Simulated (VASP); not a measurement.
**VASP 6.6.1, r²SCAN single-point calculation, CaC2 (database structure)**

INCAR

```
ISMEAR = 0
LCHARG = .TRUE.
NBANDS = 16
NELM = 120
LASPH = .TRUE.
SIGMA = 0.01
ENCUT = 520
NSW = 0
PREC = Accurate
EDIFF = 1E-7
METAGGA = R2SCAN
LELF = .TRUE.
LWAVE = .FALSE.
ISIF = 2
IBRION = -1
ALGO = Normal
LREAL = .FALSE.
```

KPOINTS

```
KPOINTS created by Atomic Simulation Environment
0
Gamma
10 10 10
0 0 0
```

KPOINTS_OPT

```
special points
10
Reciprocal
0.0000000000 0.0000000000 0.0000000000 1
0.0000000000 0.0000000000 0.5000000000 1
0.2500000000 0.2500000000 0.2500000000 1
0.0000000000 0.5000000000 0.0000000000 1
0.5000000000 0.5000000000 -0.5000000000 1
0.3414510410 0.6585489590 -0.3414510410 1
-0.3414510410 0.3414510410 0.3414510410 1
-0.1829020820 0.1829020820 0.5000000000 1
0.5000000000 0.5000000000 -0.1829020820 1
0.4270830000 0.4270830000 -0.4270830000 1
```

POSCAR

```
Ca C
 1.0000000000000000
    -1.9332544021717313    1.9332544021717313    3.1964262265061998
     1.9332544021717313   -1.9332544021717313    3.1964262265061998
     1.9332544021717313    1.9332544021717313   -3.1964262265061998
 Ca  C
   1   2
Cartesian
  0.0000000000000000 -0.0000000000000000  0.0000000000000000
 -0.0000000000000001  0.0000000000000001  3.8223617911117507
 -0.0000000000000000  0.0000000000000000  2.5704906619006485
```

VASP ran with the recommended PBE PAW datasets (18 valence electrons in the cell).

Command

```
mpirun -np 1 vasp_std
```

OSZICAR

```
N       E                     dE             d eps       ncg     rms          rms(c)
DAV:   1     0.108846598400E+03    0.10885E+03   -0.90357E+03  3264   0.109E+03
DAV:   2    -0.271629139556E+02   -0.13601E+03   -0.13064E+03  4152   0.273E+02
DAV:   3    -0.328668123760E+02   -0.57039E+01   -0.56781E+01  4424   0.555E+01
DAV:   4    -0.331139386450E+02   -0.24713E+00   -0.24696E+00  4896   0.954E+00
DAV:   5    -0.331160086682E+02   -0.20700E-02   -0.20697E-02  4288   0.958E-01    0.834E+00
DAV:   6    -0.275045256922E+02    0.56115E+01   -0.44114E+00  4784   0.162E+01    0.464E+00
DAV:   7    -0.273192739909E+02    0.18525E+00   -0.20444E+00  4240   0.722E+00    0.205E+00
DAV:   8    -0.273322195386E+02   -0.12946E-01   -0.22416E-01  3808   0.302E+00    0.632E-01
DAV:   9    -0.273265329589E+02    0.56866E-02   -0.39969E-02  4232   0.126E+00    0.122E-01
DAV:  10    -0.273267948342E+02   -0.26188E-03   -0.29728E-03  5072   0.363E-01    0.776E-02
DAV:  11    -0.273267859647E+02    0.88695E-05   -0.46824E-04  3920   0.121E-01    0.209E-02
DAV:  12    -0.273268023296E+02   -0.16365E-04   -0.47781E-05  4040   0.529E-02    0.871E-03
DAV:  13    -0.273268044162E+02   -0.20866E-05   -0.35356E-06  4736   0.165E-02    0.132E-03
DAV:  14    -0.273268044263E+02   -0.10085E-07   -0.21392E-07  3832   0.424E-03
   1 F= -.27326804E+02 E0= -.27326804E+02  d E =-.127261E-28
       N       E                     dE             ncg
DAV:   1     0.239346357886E+04   -0.64236E+04      320
DAV:   2     0.110670233094E+04   -0.12868E+04      416
DAV:   3     0.106190704934E+04   -0.44795E+02      432
DAV:   4     0.105956368689E+04   -0.23434E+01      480
DAV:   5     0.105954033763E+04   -0.23349E-01      432
DAV:   6     0.105953973183E+04   -0.60580E-03      440
DAV:   7     0.105953972618E+04   -0.56404E-05      432
DAV:   8     0.105953972606E+04   -0.12831E-06      408
DAV:   9     0.105953972605E+04   -0.29954E-08      288
```

From OUTCAR

```
k-points           NKPTS =    102   k-points in BZ     NKDIM =    102   number of bands    NBANDS=     16

   NELECT =      18.0000    total number of electrons

   dimension x,y,z NGX =    32 NGY =   32 NGZ =   32
   dimension x,y,z NGXF=    64 NGYF=   64 NGZF=   64

  energy-cutoff  :      520.00
  volume of cell :       47.79
      direct lattice vectors                 reciprocal lattice vectors
    -1.933254402  1.933254402  3.196426227     0.000000000  0.258631249  0.156424696
     1.933254402 -1.933254402  3.196426227     0.258631249  0.000000000  0.156424696
     1.933254402  1.933254402 -3.196426227     0.258631249  0.258631249  0.000000000

 k-points in reciprocal lattice and weights: KPOINTS created by Atomic Simulation Env
   0.00000000  0.00000000  0.00000000       0.001
   0.10000000  0.00000000 -0.00000000       0.008
   0.20000000  0.00000000 -0.00000000       0.008
   0.30000000  0.00000000  0.00000000       0.008
   0.40000000  0.00000000  0.00000000       0.008
   0.50000000  0.00000000 -0.00000000       0.004
   0.10000000  0.10000000  0.00000000       0.008
   0.20000000  0.10000000 -0.00000000       0.016
   ...

 E-fermi :   1.2881

 k-point     1 :       0.0000    0.0000    0.0000
  band No.  band energies     occupation
      1     -39.2243      2.00000
      2     -19.3602      2.00000
      3     -19.3602      2.00000
      4     -19.2311      2.00000
      5     -12.4070      2.00000
      6      -1.4558      2.00000
      7      -1.2715      2.00000
      8       0.3371      2.00000
      9       0.3371      2.00000
     10       4.8911      0.00000
     11       4.8912      0.00000
     12       6.1915      0.00000
     13       7.1079      0.00000
     14       7.8194      0.00000
     15      11.2440      0.00000
     16      11.2440      0.00000

 k-point     2 :       0.1000    0.0000   -0.0000
  band No.  band energies     occupation
      1     -39.2233      2.00000
      2     -19.3752      2.00000
      3     -19.3598      2.00000
      4     -19.2354      2.00000
      5     -12.3641      2.00000
      6      -1.8866      2.00000
      7      -0.9074      2.00000
      8       0.2305      2.00000
      9       0.2387      2.00000
     10       4.9645      0.00000
     11       5.0459      0.00000
     12       6.3261      0.00000
     13       7.3384      0.00000
     14       8.0058      0.00000
     15      10.9676      0.00000
     16      11.1033      0.00000

 k-point     3 :       0.2000    0.0000   -0.0000
  band No.  band energies     occupation
      1     -39.2207      2.00000
      2     -19.4152      2.00000
      3     -19.3588      2.00000
      4     -19.2453      2.00000
      5     -12.2509      2.00000
      6      -2.3869      2.00000
      7      -0.6950      2.00000
      8       0.0016      2.00000
      9       0.0951      2.00000
     10       5.2055      0.00000
     11       5.4812      0.00000
     12       6.7088      0.00000
     13       7.9369      0.00000
     14       8.5055      0.00000
     15      10.3004      0.00000
     16      10.6729      0.00000

 k-point     4 :       0.3000    0.0000    0.0000
  band No.  band energies     occupation
      1     -39.2175      2.00000
      2     -19.4651      2.00000
      3     -19.3576      2.00000
      4     -19.2559      2.00000
      5     -12.1089      2.00000
      6      -2.8187      2.00000
      7      -0.8420      2.00000
      8      -0.2597      2.00000
      9       0.1964      2.00000
     10       5.6357      0.00000
     11       6.1423      0.00000
     12       7.2886      0.00000
     13       8.5845      0.00000
     14       9.1563      0.00000
     15       9.5561      0.00000
     16       9.9644      0.00000

 k-point     5 :       0.4000    0.0000    0.0000
  band No.  band energies     occupation
      1     -39.2150      2.00000
      2     -19.5054      2.00000
      3     -19.3566      2.00000
      4     -19.2637      2.00000
      5     -11.9919      2.00000
      6      -3.1161      2.00000
      7      -1.0497      2.00000
      8      -0.4514      2.00000
      9       0.3438      2.00000
     10       6.1931      0.00000
     11       6.9690      0.00000
     12       7.9129      0.00000
     13       8.4044      0.00000
     14       9.0470      0.00000
     15       9.4714      0.00000
     16       9.7425      0.00000

 k-point     6 :       0.5000    0.0000   -0.0000
  band No.  band energies     occupation
      1     -39.2140      2.00000
      2     -19.5206      2.00000
      3     -19.3562      2.00000
      4     -19.2665      2.00000
      5     -11.9467      2.00000
      6      -3.2229      2.00000
      7      -1.1315      2.00000
      8      -0.5208      2.00000
      9       0.4016      2.00000
     10       6.5474      0.00000
     11       7.6756      0.00000
     12       8.0105      0.00000
     13       8.2206      0.00000
     14       8.3057      0.00000
     15       9.5953      0.00000
     16       9.9746      0.00000

 k-point     7 :       0.1000    0.1000    0.0000
  band No.  band energies     occupation
      1     -39.2220      2.00000
      2     -19.3816      2.00000
      3     -19.3701      2.00000
      4     -19.2436      2.00000
      5     -12.3104      2.00000
      6      -2.3323      2.00000
      7      -0.5251      2.00000
      8       0.1310      2.00000
      9       0.1380      2.00000
     10       4.9421      0.00000
     11       5.5836      0.00000
     12       6.4063      0.00000
     13       7.4987      0.00000
     14       8.2854      0.00000
     15      10.4255      0.00000
     16      11.0433      0.00000

 k-point     8 :       0.2000    0.1000   -0.0000
  band No.  band energies     occupation
      1     -39.2193      2.00000
      2     -19.4183      2.00000
      3     -19.3724      2.00000
      4     -19.2539      2.00000
      5     -12.2004      2.00000
      6      -2.7255      2.00000
      7      -0.5621      2.00000
      8      -0.1131      2.00000
      9       0.2388      2.00000
     10       5.1474      0.00000
     11       6.2669      0.00000
     12       6.7644      0.00000
     13       7.9185      0.00000
     14       8.8556      0.00000
     15       9.6015      0.00000
     16      10.6970      0.00000

 k-point     9 :       0.3000    0.1000    0.0000
  band No.  band energies     occupation
      1     -39.2163      2.00000
      2     -19.4657      2.00000
      3     -19.3706      2.00000
      4     -19.2628      2.00000
      5     -12.0752      2.00000
      6      -3.0174      2.00000
      7      -0.8252      2.00000
      8      -0.3791      2.00000
      9       0.4254      2.00000
     10       5.6003      0.00000
     11       6.9533      0.00000
     12       7.3482      0.00000
     13       8.3874      0.00000
     14       8.7134      0.00000
     15       9.5254      0.00000
     16      10.0825      0.00000

 k-point    10 :       0.4000    0.1000    0.0000
  band No.  band energies     occupation
      1     -39.2140      2.00000
      2     -19.5022      2.00000
      3     -19.3680      2.00000
      4     -19.2677      2.00000
      5     -11.9826      2.00000
      6      -3.1626      2.00000
      7      -1.0510      2.00000
      8      -0.5482      2.00000
      9       0.4984      2.00000
     10       6.1942      0.00000
     11       7.1051      0.00000
     12       7.9337      0.00000
     13       8.3008      0.00000
     14       9.0541      0.00000
     15       9.4239      0.00000
     16       9.7140      0.00000

 k-point    11 :       0.5000    0.1000    0.0000
  band No.  band energies     occupation
      1     -39.2134      2.00000
      2     -19.5141      2.00000
      3     -19.3660      2.00000
      4     -19.2672      2.00000
      5     -11.9595      2.00000
      6      -3.1247      2.00000
      7      -1.1607      2.00000
      8      -0.5724      2.00000
      9       0.4405      2.00000
     10       6.0788      0.00000
     11       7.1416      0.00000
     12       8.2721      0.00000
     13       8.4035      0.00000
     14       8.9989      0.00000
     15       9.5986      0.00000
     16       9.7530      0.00000

 k-point    12 :      -0.4000    0.1000   -0.0000
  band No.  band energies     occupation
      1     -39.2147      2.00000
      2     -19.4973      2.00000
      3     -19.3654      2.00000
      4     -19.2610      2.00000
      5     -12.0153      2.00000
      6      -2.8948      2.00000
      7      -1.1478      2.00000
      8      -0.4480      2.00000
      9       0.2836      2.00000
     10       5.3491      0.00000
     11       7.1176      0.00000
     12       8.0536      0.00000
     13       8.3696      0.00000
     14       9.0522      0.00000
     15       9.8021      0.00000
     16      10.0463      0.00000

 ...

  Total        0.0704650      0.0704650      0.3406396      0.0000000      0.0000000      0.0000000
  in kB        2.3625513      2.3625513     11.4209718      0.0000000      0.0000000      0.0000000
  external PRESSURE =       5.3820248 kB  Pullay stress =       0.0000000 kB

 POSITION                                       TOTAL-FORCE (eV/Angst)
 -----------------------------------------------------------------------------------
      0.00000      0.00000      0.00000        -0.000000     -0.000000      0.000000
      0.00000      0.00000      3.82236        -0.000000     -0.000000      0.157851
      0.00000      0.00000      2.57049         0.000000      0.000000     -0.157851
 -----------------------------------------------------------------------------------
    total drift:                                0.000000      0.000000     -0.000000

  FREE ENERGIE OF THE ION-ELECTRON SYSTEM (eV)
  ---------------------------------------------------
  free  energy   TOTEN  =       -27.3268044263 eV

  energy  without entropy=      -27.3268044263  energy(sigma->0) =      -27.32680443
```

```yaml
gap_between_bands_v_and_c: 1.67 eV
least_direct_gap: 2.72 eV
pressure: 0.5 GPa
largest_force: 0.16 eV/Å
```

Band v is the last that the valence electrons fill when counted band by band, and c is the next.

The run took about 3 min on one core of a shared host (Intel Xeon Platinum 8488C) and held 0.26 GiB at most.
